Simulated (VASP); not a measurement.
# LaP (Fm-3m) in VASP: notebook

Runs on LaP. Level: PBEsol+D3(BJ). Tasks: single point, relaxation of cell and atoms.

Program: VASP 6.6.1. These are calculated values, not measurements. Logs are shortened: lines on timing, memory, paths and dates and some standing lists are left out, and cuts for length are marked.

## 1. The cell of the first run

Symmetry: Fm-3m, No. 225, cubic system. Conventional cell: a = 5.685 Å, b = 5.685 Å, c = 5.685 Å, α = 90.00°, β = 90.00°, γ = 90.00°. Within 3.7 Å of La (site symmetry m-3m) lie 6 P at 2.84 Å. Within 3.7 Å of P (site symmetry m-3m) lie 6 La at 2.84 Å.

## 2. Single point, PBEsol+D3(BJ)

Input file INCAR:

```
PREC = Accurate
ENCUT = 500
EDIFF = 1E-6
ISMEAR = 0
SIGMA = 0.1
LREAL = F
LASPH = T
NELM = 200
ALGO = Normal
ISIF = 2
LWAVE = F
LCHARG = F
GGA = PS
IVDW = 12
NBANDS = 15
GGA_COMPAT = F
LMAXMIX = 6
```

Input file KPOINTS:

```
regular mesh
0
Gamma
  14 14 14
```

Input file POSCAR:

```
LaP
1.0
    0.0000000000      2.8425184783      2.8425184783
    2.8425184783      0.0000000000      2.8425184783
    2.8425184783      2.8425184783      0.0000000000
La P
1 1
Direct
    0.0000000000      0.0000000000      0.0000000000
    0.5000000000      0.5000000000      0.5000000000
```

Potentials or basis: VASP PAW PBE potentials, release 64 (La, P).

Started as:

```
$ cat potpaw_PBE.64/La/POTCAR potpaw_PBE.64/P/POTCAR > POTCAR
$ mpirun -np 1 vasp_std > vasp.out
```

OUTCAR:

```text
PREC = Accurate
   ENCUT = 500
   EDIFF = 1E-6
   ISMEAR = 0
   LREAL = F
   LASPH = T
   NELM = 200
   ISIF = 2
   GGA = PS
   IVDW = 12
 IVDW          = 12

 ion  position               nearest neighbor table
   1  0.000  0.000  0.000-   2 2.84   2 2.84   2 2.84   2 2.84   2 2.84   2 2.84
   2  0.500  0.500  0.500-   1 2.84   1 2.84   1 2.84   1 2.84   1 2.84   1 2.84

  LATTYP: Found a face centered cubic cell.
 ALAT       =     5.6850369566

  Lattice vectors:

 A1 = (   0.0000000000,   2.8425184783,   2.8425184783)
 A2 = (   2.8425184783,   0.0000000000,   2.8425184783)
 A3 = (   2.8425184783,   2.8425184783,   0.0000000000)

Analysis of symmetry for initial positions (statically):
=====================================================================
 Subroutine PRICEL returns:
 Original cell was already a primitive cell.

 Routine SETGRP: Setting up the symmetry group for a
 face centered cubic supercell.

 Subroutine GETGRP returns: Found 48 space group operations
 (whereof 48 operations were pure point group operations)
 out of a pool of 48 trial point group operations.

The static configuration has the point symmetry O_h .

Analysis of symmetry for dynamics (positions and initial velocities):
=====================================================================
 Subroutine PRICEL returns:
 Original cell was already a primitive cell.

 Routine SETGRP: Setting up the symmetry group for a
 face centered cubic supercell.

 Subroutine GETGRP returns: Found 48 space group operations
 (whereof 48 operations were pure point group operations)
 out of a pool of 48 trial point group operations.

The dynamic configuration has the point symmetry O_h .

 Subroutine INISYM returns: Found 48 space group operations
 (whereof 48 operations are pure point group operations),
 and found     1 'primitive' translations

----------------------------------------------------------------------------------------

                                     Primitive cell

  volume of cell :      45.9346

  direct lattice vectors                    reciprocal lattice vectors
     0.000000000  2.842518478  2.842518478    -0.175900352  0.175900352  0.175900352
     2.842518478  0.000000000  2.842518478     0.175900352 -0.175900352  0.175900352
     2.842518478  2.842518478  0.000000000     0.175900352  0.175900352 -0.175900352

  length of vectors
     4.019928183  4.019928183  4.019928183     0.304668346  0.304668346  0.304668346

  position of ions in fractional coordinates (direct lattice)
     0.000000000  0.000000000  0.000000000
[... 91 lines left out ...]
   EMIN   =  10.00;   EMAX   =-10.00  energy-range for DOS
   EFERMI =   0.00;   METHOD = LEGACY
   ISMEAR =     0;   SIGMA  =   0.10  broadening in eV -4-tet -1-fermi 0-gaus
   EFERMI_NEDOS =   21; number of points for ismear=-14 and -15
   IALGO  =     38    algorithm
   IMIX   =      4    mixing-type and parameters
     AMIX     =   0.40;   BMIX     =  1.00
     AMIX_MAG =   1.60;   BMIX_MAG =  1.00
  volume/ion in A,a.u.               =      22.97       154.99
  Fermi-wavevector in a.u.,A,eV,Ry     =   1.151865  2.176709 18.052110  1.326793
  Thomas-Fermi vector in A             =   2.288520
   LORBIT       =      0    0 simple, 1 ext, 2 COOP (PROOUT), +10 PAW based schemes
   GGA     = PS    functional components
   LHFCALC =     F    Hartree Fock is set to
   AEXX    =    0.0000 exact exchange contribution
   IVDW    =    12    specifies the selected vdW correction
   LEPSILON=     F    determine dielectric tensor
   LRPA    =     F    only Hartree local field effects (RPA)
 non-spin polarized calculation
 Gauss-broadening in eV      SIGMA  =   0.10
  energy-cutoff  :      500.00
  volume of cell :       45.93
 maximum number of plane-waves:      1211
 NGX is ok and might be reduce to    30
   NGX = 15   NGY = 15   NGZ = 15

 number of electron      15.9999999 magnetization

 Free energy of the ion-electron system (eV)
  ---------------------------------------------------
  ext. energy  EPLUGINS =         0.00000000
  ---------------------------------------------------
  free energy    TOTEN  =       -13.90596121 eV

  energy without entropy =      -13.90473188  energy(sigma->0) =      -13.90534655

 E-fermi :   8.1389     XC(G=0): -10.6131

 val. band max:        8.1029091552   @ k =   0.0714   0.0714   0.0000
 cond. band min:       8.1530917865   @ k =   0.4286   0.4286   0.0000
 fundamental gap:      0.0501826313
 Fermi energy:         8.1388550590

 k-point     1 :       0.0000    0.0000    0.0000
  band No.  band energies     occupation
      1     -23.0305      2.00000
      2      -6.5132      2.00000
      3      -6.5132      2.00000
      4      -6.5132      2.00000
      5      -1.4295      2.00000
      6       8.2104      0.31183
      7       8.2104      0.31183
      8       8.2104      0.31183
      9       9.7333      0.00000
     10       9.7333      0.00000
     11       9.7333      0.00000
     12      10.8420      0.00000
     13      10.8420      0.00000
     14      11.2850      0.00000
[... 401 lines left out ...]
      2      -7.2281      2.00000
      3      -6.6486      2.00000
      4      -6.6271      2.00000
      5      -0.3552      2.00000
      6       5.7795      2.00000
      7       7.1576      2.00000
      8       7.3609      2.00000
      9       9.1640      0.00000
     10      11.1264      0.00000
     11      11.2313      0.00000
     12      11.6008      0.00000
     13      11.8481      0.00000
     14      11.9755      0.00000
     15      12.2567      0.00000

 [... further k-points ...]

------------------------ aborting loop because EDIFF is reached ----------------------------------------

 Edisp (eV)   -1.00422

 E8    (eV) :    -0.7221

  FORCE on cell =-STRESS in cart. coord.  units (eV):
  Direction    XX          YY          ZZ          XY          YZ          ZX
  --------------------------------------------------------------------------------------
  -------------------------------------------------------------------------------------
  Total       3.41983     3.41983     3.41983    -0.00000     0.00000     0.00000
  in kB     119.28214   119.28214   119.28214    -0.00000     0.00000     0.00000
  external pressure =      119.28 kB  Pullay stress =        0.00 kB

 VOLUME and BASIS-vectors are now :
 -----------------------------------------------------------------------------
  energy-cutoff  :      500.00
  volume of cell :       45.93
      direct lattice vectors                 reciprocal lattice vectors
     0.000000000  2.842518478  2.842518478    -0.175900352  0.175900352  0.175900352
     2.842518478  0.000000000  2.842518478     0.175900352 -0.175900352  0.175900352
     2.842518478  2.842518478  0.000000000     0.175900352  0.175900352 -0.175900352

 POSITION                                       TOTAL-FORCE (eV/Angst)
 -----------------------------------------------------------------------------------
      0.00000      0.00000      0.00000         0.000000      0.000000      0.000000
      2.84252      2.84252      2.84252        -0.000000     -0.000000     -0.000000
 -----------------------------------------------------------------------------------
    total drift:                               -0.000000      0.000000      0.000000

  FREE ENERGIE OF THE ION-ELECTRON SYSTEM (eV)
  ---------------------------------------------------
  free  energy   TOTEN  =       -14.9101771740 eV

  energy  without entropy=      -14.9089478406  energy(sigma->0) =      -14.90956251
```

OSZICAR:

```text
N       E                     dE             d eps       ncg     rms          rms(c)
DAV:   1     0.120587763797E+03    0.12059E+03   -0.56191E+03  3184   0.140E+03
DAV:   2    -0.836738844436E+00   -0.12142E+03   -0.10905E+03  3794   0.208E+02
DAV:   3    -0.135544186256E+02   -0.12718E+02   -0.11988E+02  4864   0.962E+01
DAV:   4    -0.141450257982E+02   -0.59061E+00   -0.58760E+00  5273   0.184E+01
DAV:   5    -0.141663034966E+02   -0.21278E-01   -0.21273E-01  4507   0.274E+00    0.496E+00
DAV:   6    -0.139283365170E+02    0.23797E+00   -0.68239E-01  5043   0.378E+00    0.323E+00
DAV:   7    -0.139073587892E+02    0.20978E-01   -0.63762E-02  4960   0.151E+00    0.150E+00
DAV:   8    -0.139052682211E+02    0.20906E-02   -0.18418E-02  4935   0.137E+00    0.179E-01
DAV:   9    -0.139054156724E+02   -0.14745E-03   -0.15220E-03  5583   0.335E-01    0.152E-01
DAV:  10    -0.139058825599E+02   -0.46689E-03   -0.33593E-03  4695   0.540E-01    0.429E-02
DAV:  11    -0.139058477317E+02    0.34828E-04   -0.72768E-04  5715   0.265E-01    0.411E-02
DAV:  12    -0.139059324167E+02   -0.84685E-04   -0.35295E-04  3976   0.124E-01    0.205E-02
DAV:  13    -0.139059591492E+02   -0.26732E-04   -0.20943E-04  5896   0.864E-02    0.190E-02
DAV:  14    -0.139059613258E+02   -0.21766E-05   -0.32813E-05  4212   0.346E-02    0.455E-03
DAV:  15    -0.139059612149E+02    0.11086E-06   -0.31165E-06  4024   0.157E-02
   1 F= -.14910177E+02 E0= -.14909563E+02  d E =-.122933E-02
```

Run time: 72 s. Hardware: 1 thread of Intel Xeon (Emerald Rapids), shared host; peak memory 0.25 GiB.

What came out:

```
Free energy                : -14.9102 eV
Pressure                   : 11.9 GPa
Band gap on the k mesh     : zero (bands 8 and 9 overlap by 0.17 eV)
Dispersion energy per atom : -0.502 eV
```

Levels at points of the mesh, in eV from the Fermi level:
| k point | band 4 | band 5 | band 6 | band 7 | band 8 | band 9 | band 10 | band 11 | band 12 | band 13 |
| --- | --- | --- | --- | --- | --- | --- | --- | --- | --- | --- |
| (0.00, 0.00, 0.00) | -14.65 | -9.57 | 0.07 | 0.07 | 0.07 | 1.59 | 1.59 | 1.59 | 2.70 | 2.70 |
| (0.50, 0.00, 0.00) | -14.74 | -7.27 | -3.58 | -2.14 | -2.14 | 2.87 | 3.39 | 3.39 | 3.87 | 3.87 |
| (0.50, 0.50, 0.00) | -15.03 | -9.30 | -0.70 | -0.47 | 0.06 | 0.06 | 3.66 | 3.70 | 3.83 | 3.83 |

Caveat: the cell stands under pressure; semilocal functionals underestimate gaps, and a narrow one can read as zero; the PAW data sets were made with another functional, which shifts forces and pressure a little; spin-orbit coupling is left out, which moves the levels of the heavy elements.

## 3. Single point, PBEsol+D3(BJ)

This run uses another cell than the first one, of 20.42 Å³/atom.

Input file INCAR:

```
  PREC = Accurate
  ENCUT = 500
  EDIFF = 1E-6
  ISMEAR = 0
  SIGMA = 0.1
  LREAL = False
  LASPH = True
  NELM = 200
  ALGO = Normal
  ISIF = 2
  LWAVE = False
  LCHARG = False
  GGA = PS
  IVDW = 12
  NBANDS = 15
  GGA_COMPAT = False
  LMAXMIX = 6
```

Input file KPOINTS:

```
Automatic mesh
0
Gamma
  14 14 14
```

Input file POSCAR:

```
LaP
1.0
    0.0000000000      2.7334163337      2.7334163337
    2.7334163337      0.0000000000      2.7334163337
    2.7334163337      2.7334163337      0.0000000000
La P
1 1
Direct
    0.0000000000      0.0000000000      0.0000000000
    0.5000000000      0.5000000000      0.5000000000
```

Potentials or basis: VASP PAW PBE potentials, release 64 (La, P).

Started as:

```
$ cat potpaw_PBE.64/La/POTCAR potpaw_PBE.64/P/POTCAR > POTCAR
$ mpirun -np 1 vasp_std > vasp.out
```

It took 75 s on 1 thread of Intel Xeon 8481C, shared host; peak memory 0.23 GiB.

Results (log left out):

* Free energy: -14.2669 eV
* Pressure: 29.9 GPa
* Band gap on the k mesh: zero (bands 8 and 9 overlap by 0.41 eV)
* Dispersion energy per atom: -0.567 eV

Levels at points of the mesh, in eV from the Fermi level:
| k point | band 6 | band 7 | band 8 | band 9 | band 10 | band 11 |
| --- | --- | --- | --- | --- | --- | --- |
| (0.00, 0.00, 0.00) | -0.02 | -0.02 | -0.02 | 1.37 | 1.37 | 1.37 |
| (0.50, 0.00, 0.00) | -3.97 | -2.56 | -2.56 | 2.99 | 3.62 | 3.62 |
| (0.50, 0.50, 0.00) | -1.21 | -0.02 | 0.20 | 0.20 | 4.00 | 4.05 |

Caveat: the cell stands under pressure; semilocal functionals underestimate gaps, and a narrow one can read as zero; the PAW data sets were made with another functional, which shifts forces and pressure a little; spin-orbit coupling is left out, which moves the levels of the heavy elements.

## 4. Relaxation of cell and atoms, PBEsol+D3(BJ), target pressure 40 GPa, at which the enthalpy is minimised

This run uses another cell than the first one, of 19.37 Å³/atom.

Input file INCAR:

```
PREC = Accurate
ENCUT = 500
EDIFF = 1E-7
ISMEAR = 0
SIGMA = 0.1
LREAL = F
LASPH = T
NELM = 200
ALGO = Normal
ISIF = 3
LWAVE = F
LCHARG = F
GGA = PS
IVDW = 12
IBRION = 2
NSW = 70
EDIFFG = -0.004
PSTRESS = 400.0
GGA_COMPAT = F
NELMIN = 4
LMAXMIX = 6
```

KPOINTS is that of step 3.

Input file POSCAR:

```
LaP
1.0
    0.0000000000      2.6854656403      2.6854656403
    2.6854656403      0.0000000000      2.6854656403
    2.6854656403      2.6854656403      0.0000000000
La P
1 1
Direct
    0.0000000000      0.0000000000      0.0000000000
    0.5000000000      0.5000000000      0.5000000000
```

Potentials or basis: VASP PAW PBE potentials, release 64 (La, P).

Started as:

```
$ cat potpaw_PBE.64/La/POTCAR potpaw_PBE.64/P/POTCAR > POTCAR
$ mpirun -np 1 vasp_std > vasp.out
```

OUTCAR:

```text
PREC = Accurate
   ENCUT = 500
   EDIFF = 1E-7
   ISMEAR = 0
   LREAL = F
   LASPH = T
   NELM = 200
   ISIF = 3
   GGA = PS
   IVDW = 12
   IBRION = 2
   NSW = 70
   EDIFFG = -0.004
   PSTRESS = 400.0
   NELMIN = 4
 IVDW          = 12

 ion  position               nearest neighbor table
   1  0.000  0.000  0.000-   2 2.69   2 2.69   2 2.69   2 2.69   2 2.69   2 2.69
   2  0.500  0.500  0.500-   1 2.69   1 2.69   1 2.69   1 2.69   1 2.69   1 2.69

  LATTYP: Found a face centered cubic cell.
 ALAT       =     5.3709312806

  Lattice vectors:

 A1 = (   0.0000000000,   2.6854656403,   2.6854656403)
 A2 = (   2.6854656403,   0.0000000000,   2.6854656403)
 A3 = (   2.6854656403,   2.6854656403,   0.0000000000)

Analysis of symmetry for initial positions (statically):
=====================================================================
 Subroutine PRICEL returns:
 Original cell was already a primitive cell.

 Routine SETGRP: Setting up the symmetry group for a
 face centered cubic supercell.

 Subroutine GETGRP returns: Found 48 space group operations
 (whereof 48 operations were pure point group operations)
 out of a pool of 48 trial point group operations.

[... 182 lines left out ...]
     11      11.5038      0.00000
     12      12.8759      0.00000
[... 331 lines left out ...]
 k-point    24 :       0.2857    0.1429    0.0000
  band No.  band energies     occupation
      1     -20.4971      2.00000
      2      -5.2682      2.00000
      3      -4.2138      2.00000
      4      -4.1754      2.00000
      5       1.8737      2.00000
      6       7.4152      2.00000
      7       9.0270      2.00000
      8       9.2209      2.00000
      9      10.8769      0.00000
     10      13.3085      0.00000
     11      13.4372      0.00000
     12      13.9862      0.00000

 [... further k-points ...]

------------------------ aborting loop because EDIFF is reached ----------------------------------------

 Edisp (eV)   -1.19720

 E8    (eV) :    -0.8617

  FORCE on cell =-STRESS in cart. coord.  units (eV):
  Direction    XX          YY          ZZ          XY          YZ          ZX
  --------------------------------------------------------------------------------------
  -------------------------------------------------------------------------------------
  Total       9.66432     9.66432     9.66432     0.00000    -0.00000     0.00000
  in kB     399.75422   399.75422   399.75422     0.00000    -0.00000     0.00000
  external pressure =       -0.25 kB  Pullay stress =      400.00 kB

 VOLUME and BASIS-vectors are now :
 -----------------------------------------------------------------------------
  energy-cutoff  :      500.00
  volume of cell :       38.73
      direct lattice vectors                 reciprocal lattice vectors
     0.000000000  2.685465640  2.685465640    -0.186187450  0.186187450  0.186187450
     2.685465640  0.000000000  2.685465640     0.186187450 -0.186187450  0.186187450
     2.685465640  2.685465640  0.000000000     0.186187450  0.186187450 -0.186187450

 POSITION                                       TOTAL-FORCE (eV/Angst)
 -----------------------------------------------------------------------------------
      0.00000      0.00000      0.00000         0.000000      0.000000      0.000000
      2.68547      2.68547      2.68547        -0.000000     -0.000000     -0.000000
 -----------------------------------------------------------------------------------
    total drift:                                0.000000      0.000000      0.000000

  FREE ENERGIE OF THE ION-ELECTRON SYSTEM (eV)
  ---------------------------------------------------
  free  energy   TOTEN  =       -13.8073427482 eV

  energy  without entropy=      -13.8046558828  energy(sigma->0) =      -13.80599932

  enthalpy is  TOTEN    =        -4.1370815475 eV   P V=        9.6702612007

 reached required accuracy - stopping structural energy minimisation
```

CONTCAR:

```text
LaP
   1.00000000000000
     0.0000000000000000    2.6854656402999999    2.6854656402999999
     2.6854656402999999    0.0000000000000000    2.6854656402999999
     2.6854656402999999    2.6854656402999999    0.0000000000000000
  La              P
     1     1
Direct
     0.0000000000000000    0.0000000000000000    0.0000000000000000
     0.5000000000000000    0.5000000000000000    0.5000000000000000

  0.00000000E+00  0.00000000E+00  0.00000000E+00
  0.00000000E+00  0.00000000E+00  0.00000000E+00
```

Run time: 84 s. Hardware: 1 thread of Intel Xeon 8481C, shared host; peak memory 0.22 GiB.

What came out:

| Quantity | Value |
| --- | --- |
| Free energy | -13.8073 eV |
| Pressure after relaxing | 40.0 GPa |
| Band gap on the k mesh | zero (bands 8 and 9 overlap by 0.51 eV) |
| Dispersion energy per atom | -0.599 eV |

Final structure:
```yaml
crystal:
  lattice:
    - [0.00000, 2.68547, 2.68547]
    - [2.68547, 0.00000, 2.68547]
    - [2.68547, 2.68547, 0.00000]
  atoms:
    - { symbol: La, position: [0.00000, 0.00000, 0.00000] }
    - { symbol: P, position: [0.50000, 0.50000, 0.50000] }
```

Caveat: the relaxation stopped at its first step, so nothing moved; the cell is relaxed towards a set pressure, so the run minimises the enthalpy, not the energy; the PAW data sets were made with another functional, which shifts forces and pressure a little; spin-orbit coupling is left out, which moves the levels of the heavy elements.

## 5. Summary

| task | cell | gap on the mesh (eV) | pressure (GPa) |
| --- | --- | --- | --- |
| single point | a = 4.020 Å, angles 60.0°, 2 atoms | none | 11.9 |
| single point | a = 3.866 Å, angles 60.0°, 2 atoms | none | 29.9 |
| relaxation of cell and atoms | relaxed to 40 GPa from a = 3.798 Å, angles 60.0°, 2 atoms | none | 40.0 |

Alike in all rows: level PBEsol+D3(BJ); potentials or basis VASP PAW PBE potentials, release 64 (La, P); no spin polarisation; k mesh 14 × 14 × 14; cutoff (eV) 500; smearing gaussian 0.1 eV.

Caveats: the PAW data sets were made with another functional, which shifts forces and pressure a little; spin-orbit coupling is left out, which moves the levels of the heavy elements; the cell stands under pressure (at least some runs); semilocal functionals underestimate gaps, and a narrow one can read as zero (at least some runs); the relaxation stopped at its first step, so nothing moved (at least some runs); the cell is relaxed towards a set pressure, so the run minimises the enthalpy, not the energy (at least some runs).

Total energies depend on the potentials used, so only differences within one code and one set of settings carry meaning.

The gap in the log of VASP goes by the Fermi energy; the results here count the filled bands.